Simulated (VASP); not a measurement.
# Li3Au (P1) in VASP: further runs, part 2 of 2

VASP 6.6.1.

**3. Single point, r2SCAN**

The input, POSCAR:

```
Li3Au
1.0
   -2.0191800000      1.9744500000      3.7722500000
    2.0844200000     -2.0944300000      3.8709700000
    1.9877300000      2.0629700000     -3.8362000000
Li Au
3 1
Direct
    0.7142162506      0.2578859507      0.5141109685
    0.2941800000      0.7614000000      0.5547700000
    0.5225000000      0.5112300000      0.0164400000
    0.9750100000      0.9697700000      0.9578400000
```

The input, INCAR.step1:

```
  PREC = Accurate
  ENCUT = 520
  ISMEAR = -1
  SIGMA = 0.1
  LREAL = False
  LASPH = True
  NELM = 60
  NBANDS = 18
  GGA = PE
  ALGO = Normal
  EDIFF = 1E-4
  LWAVE = True
  LCHARG = False
```

The input, INCAR.step2:

```
  PREC = Accurate
  ENCUT = 520
  EDIFF = 1E-7
  ISMEAR = -1
  SIGMA = 0.1
  LREAL = False
  LASPH = True
  NELM = 60
  ALGO = Normal
  ISIF = 2
  LWAVE = False
  LCHARG = True
  METAGGA = R2SCAN
  LMIXTAU = True
  LELF = True
  LVHAR = True
  NBANDS = 18
  ISTART = 1
```

The input, KPOINTS:

```
Automatic mesh
0
Gamma
  5 4 6
```

Potentials or basis: VASP PAW PBE potentials, release 64 (Li_sv, Au).

Launch:

```bash
cat potpaw_PBE.64/Li_sv/POTCAR potpaw_PBE.64/Au/POTCAR > POTCAR
cp INCAR.step1 INCAR
mpirun -np 1 vasp_std > vasp.out
cp INCAR.step2 INCAR
mpirun -np 1 vasp_std > vasp.out
```

OUTCAR:

```text
PREC = Accurate
   ENCUT = 520
   EDIFF = 1E-7
   ISMEAR = -1
   LREAL = False
   LASPH = True
   NELM = 60
   ISIF = 2
   METAGGA = R2SCAN
   ISTART = 1

 ion  position               nearest neighbor table
   1  0.714  0.258  0.514-   3 2.54   4 2.68   4 2.75   4 2.75   4 3.00
   2  0.294  0.761  0.555-   4 2.53   4 2.71   4 2.96   4 2.98
   3  0.523  0.511  0.016-   1 2.54   4 2.68   4 2.88   4 2.91   4 3.01
   4  0.975  0.970  0.958-   2 2.53   1 2.68   3 2.68   2 2.71   1 2.75   1 2.75   3 2.88   3 2.91
                             2 2.96   2 2.98   1 3.00   3 3.01

  LATTYP: Found a triclinic cell.
 ALAT       =     4.0380489053
 B/A-ratio  =     1.4090903392
 C/A-ratio  =     1.2060013554
 COS(alpha) =     0.0029102514
 COS(beta)  =     0.4459322557
 COS(gamma) =     0.6984788288

  Lattice vectors:

 A1 = (  -0.0314500000,   4.0374200000,  -0.0639500000)
 A2 = (   4.0407000000,   4.0059600000,  -0.0291800000)
 A3 = (  -2.0844200000,   2.0944300000,  -3.8709700000)

Analysis of symmetry for initial positions (statically):
=====================================================================
 Subroutine PRICEL returns:
 Original cell was already a primitive cell.

 Routine SETGRP: Setting up the symmetry group for a
 triclinic supercell.

 Subroutine GETGRP returns: Found  1 space group operations
 (whereof  1 operations were pure point group operations)
 out of a pool of  2 trial point group operations.

The static configuration has the point symmetry C_1 .

Analysis of symmetry for dynamics (positions and initial velocities):
=====================================================================
 Subroutine PRICEL returns:
 Original cell was already a primitive cell.

 Routine SETGRP: Setting up the symmetry group for a
 triclinic supercell.

 Subroutine GETGRP returns: Found  1 space group operations
 (whereof  1 operations were pure point group operations)
 out of a pool of  2 trial point group operations.

The dynamic configuration has the point symmetry C_1 .

 Subroutine INISYM returns: Found  1 space group operations
 (whereof  1 operations are pure point group operations),
 and found     1 'primitive' translations

----------------------------------------------------------------------------------------

                                     Primitive cell

  volume of cell :      62.8072

  direct lattice vectors                    reciprocal lattice vectors
    -2.019180000  1.974450000  3.772250000     0.000779487  0.249823345  0.134749877
     2.084420000 -2.094430000  3.870970000     0.244501157  0.003944834  0.128809853
     1.987730000  2.062970000 -3.836200000     0.247483725  0.249639343  0.001806292

  length of vectors
     4.712261743  4.869892453  4.787833144     0.283848270  0.276384435  0.351527038

  position of ions in fractional coordinates (direct lattice)
     0.714216251  0.257885951  0.514110968
     0.294180000  0.761400000  0.554770000
     0.522500000  0.511230000  0.016440000
     0.975010000  0.969770000  0.957840000

  ion indices of the primitive-cell ions
   primitive index   ion index
                 1           1
                 2           2
                 3           3
                 4           4

----------------------------------------------------------------------------------------

 KPOINTS: Automatic mesh

Automatic generation of k-mesh.
 Grid dimensions read from file:
 generate k-points for:    5    4    6

 Generating k-lattice:

  Cartesian coordinates                     Fractional coordinates (reciprocal lattice)
     0.000155897  0.049964669  0.026949975     0.200000000  0.000000000  0.000000000
     0.061125289  0.000986208  0.032202463     0.000000000  0.250000000  0.000000000
     0.041247287  0.041606557  0.000301049    -0.000000000 -0.000000000  0.166666667

  Length of vectors
     0.056769654  0.069096109  0.058587840

  Shift w.r.t. Gamma in fractional coordinates (k-lattice)
     0.000000000  0.000000000  0.000000000

 Subroutine IBZKPT returns following result:
 ===========================================

 Found     62 irreducible k-points:

 Following reciprocal coordinates:
            Coordinates               Weight
  0.000000  0.000000  0.000000      1.000000
  0.200000  0.000000  0.000000      2.000000
  0.400000 -0.000000  0.000000      2.000000
  0.000000  0.250000  0.000000      2.000000
  0.200000  0.250000  0.000000      2.000000
  0.400000  0.250000  0.000000      2.000000
[... 16 lines left out ...]
  0.200000  0.500000  0.166667      2.000000
  0.400000  0.500000  0.166667      2.000000
 [... further k-points ...]
   k-points           NKPTS =     62   k-points in BZ     NKDIM =     62   number of bands    NBANDS=     18
   number of dos      NEDOS =    301   number of ions     NIONS =      4
   total plane-waves  NPLWV =  46656
   dimension x,y,z NGX =    36 NGY =   36 NGZ =   36
   dimension x,y,z NGXF=    72 NGYF=   72 NGZF=   72
   ions per type =               3   1
   NGX,Y,Z   is equivalent  to a cutoff of  12.70, 12.29, 12.50 a.u.
   NGXF,Y,Z  is equivalent  to a cutoff of  25.40, 24.58, 25.00 a.u.
 SYSTEM =  unknown system
   PREC   = accura    normal or accurate (medium, high low for compatibility)
   ISTART =      1    job   : 0-new  1-cont  2-samecut
   ICHARG =      0    charge: 1-file 2-atom 10-const
   ISPIN  =      1    spin polarized calculation?
   LNONCOLLINEAR =      F non collinear calculations
   LSORBIT =      F    spin-orbit coupling
   LASPH  =      T    aspherical Exc in radial PAW
   ENCUT  =  520.0 eV  38.22 Ry    6.18 a.u.   8.76  9.05  8.90*2*pi/ulx,y,z
   NELM   =     60;   NELMIN=  2; NELMDL=  0     # of ELM steps
   EDIFF  = 0.1E-06   stopping-criterion for ELM
   LREAL  =      F    real-space projection
   EDIFFG = 0.1E-05   stopping-criterion for IOM
   NSW    =      0    number of steps for IOM
   IBRION =     -1    ionic relax: 0-MD 1-quasi-New 2-CG
   NFREE  =      0    steps in history (QN), initial steepest desc. (CG)
   ISIF   =      2    stress and relaxation
   ISYM   =      2    0-nonsym 1-usesym 2-fastsym
   POTIM  = 0.5000    time-step for ionic-motion
   TEBEG  =    0.0;   TEEND  =   0.0 temperature during run
   PSTRESS=    0.0 pullay stress
   NELECT =      20.0000    total number of electrons
   NUPDOWN=      -1.0000    fix difference up-down
   EMIN   =  10.00;   EMAX   =-10.00  energy-range for DOS
   EFERMI =   0.00;   METHOD = LEGACY
   ISMEAR =    -1;   SIGMA  =   0.10  broadening in eV -4-tet -1-fermi 0-gaus
   EFERMI_NEDOS =   21; number of points for ismear=-14 and -15
   IALGO  =     38    algorithm
   IMIX   =      4    mixing-type and parameters
     AMIX     =   0.40;   BMIX     =  1.00
     AMIX_MAG =   1.60;   BMIX_MAG =  1.00
  volume/ion in A,a.u.               =      15.70       105.96
  Fermi-wavevector in a.u.,A,eV,Ry     =   1.117931  2.112584 17.004158  1.249770
  Thomas-Fermi vector in A             =   2.254558
   LORBIT       =      0    0 simple, 1 ext, 2 COOP (PROOUT), +10 PAW based schemes
   METAGGA = R2SCAN    functional components
   LHFCALC =     F    Hartree Fock is set to
   AEXX    =    0.0000 exact exchange contribution
   IVDW    =     0    specifies the selected vdW correction
   LEPSILON=     F    determine dielectric tensor
   LRPA    =     F    only Hartree local field effects (RPA)
 non-spin polarized calculation
  energy-cutoff  :      520.00
  volume of cell :       62.81
 maximum number of plane-waves:      1704
   NGX = 17   NGY = 19   NGZ = 17

 number of electron      20.0000000 magnetization

 Free energy of the ion-electron system (eV)
  ---------------------------------------------------
  ext. energy  EPLUGINS =         0.00000000
  ---------------------------------------------------
  free energy    TOTEN  =       -59.18760555 eV

  energy without entropy =      -59.14058131  energy(sigma->0) =      -59.16409343

 E-fermi :   3.5245     XC(G=0):  -9.7342

 val. band max:        3.5091509265   @ k =   0.2000   0.0000   0.3333
 cond. band min:       3.5430920130   @ k =   0.4000   0.5000   0.3333
 fundamental gap:      0.0339410865
 Fermi energy:         3.5244936511

 k-point     1 :       0.0000    0.0000    0.0000
  band No.  band energies     occupation
      1     -44.3220      2.00000
      2     -44.1009      2.00000
      3     -44.0533      2.00000
      4      -2.8144      2.00000
      5      -1.3043      2.00000
      6      -1.1126      2.00000
[... 10 lines left out ...]
     17      11.5863      0.00000
     18      13.6497      0.00000
[... 466 lines left out ...]
      2     -44.0979      2.00000
      3     -44.0583      2.00000
      4      -1.4242      2.00000
      5      -1.1553      2.00000
      6      -0.9428      2.00000
[... 10 lines left out ...]
     17      13.9081      0.00000
     18      15.9931      0.00000

 [... further k-points ...]
[... 5 lines left out ...]
  --------------------------------------------------------------------------------------
  -------------------------------------------------------------------------------------
  Total       -0.0646648      0.0352725     -0.4700700      0.1470643      0.1401280     -0.3955647
  in kB       -1.6495645      0.8997827    -11.9912367      3.7515315      3.5745906    -10.0906451
  external PRESSURE =      -4.2470062 kB  Pullay stress =       0.0000000 kB

 VOLUME and BASIS-vectors are now :
 -----------------------------------------------------------------------------
  energy-cutoff  :      520.00
  volume of cell :       62.81
      direct lattice vectors                 reciprocal lattice vectors
    -2.019180000  1.974450000  3.772250000     0.000779487  0.249823345  0.134749877
     2.084420000 -2.094430000  3.870970000     0.244501157  0.003944834  0.128809853
     1.987730000  2.062970000 -3.836200000     0.247483725  0.249639343  0.001806292

 POSITION                                       TOTAL-FORCE (eV/Angst)
 -----------------------------------------------------------------------------------
      0.11733      1.93066      1.72024        -0.347189      0.303624      0.358195
      2.09581      0.13062      1.92887        -0.001720     -0.603953     -0.046253
      0.04327     -0.00517      3.88689         0.053286     -0.054865     -0.394988
      1.95661      1.86999      3.75747         0.295623      0.355194      0.083047
 -----------------------------------------------------------------------------------
    total drift:                               -0.015274      0.018410     -0.041772

  FREE ENERGIE OF THE ION-ELECTRON SYSTEM (eV)
  ---------------------------------------------------
  free  energy   TOTEN  =       -59.1876055500 eV

  energy  without entropy=      -59.1405813074  energy(sigma->0) =      -59.16409343
```

It took 5.3 min on 1 thread of Intel Xeon Platinum 8488C (Sapphire Rapids), shared host; peak memory 0.25 GiB.

Results:

```
Free energy            : -59.1876 eV
Largest force          : 0.606 eV/Å
Band gap on the k mesh : zero (band 10 reaches 6.14 eV, above the bottom of band 11 at 3.03 eV)
```

Forces on the atoms (eV/Å):
```
Li  -0.347  0.304  0.358
Li  -0.002 -0.604 -0.046
Li   0.053 -0.055 -0.395
Au   0.296  0.355  0.083
```

Caveat: the k points lie up to 0.43 Å⁻¹ apart; the cutoff is under 1.25 times the usual one of these potentials, so pressure, stress and relaxed cells hold a basis-set (Pulay) error; the PAW data sets were made with another functional, which shifts forces and pressure a little; spin-orbit coupling is left out, which moves the levels of the heavy elements.
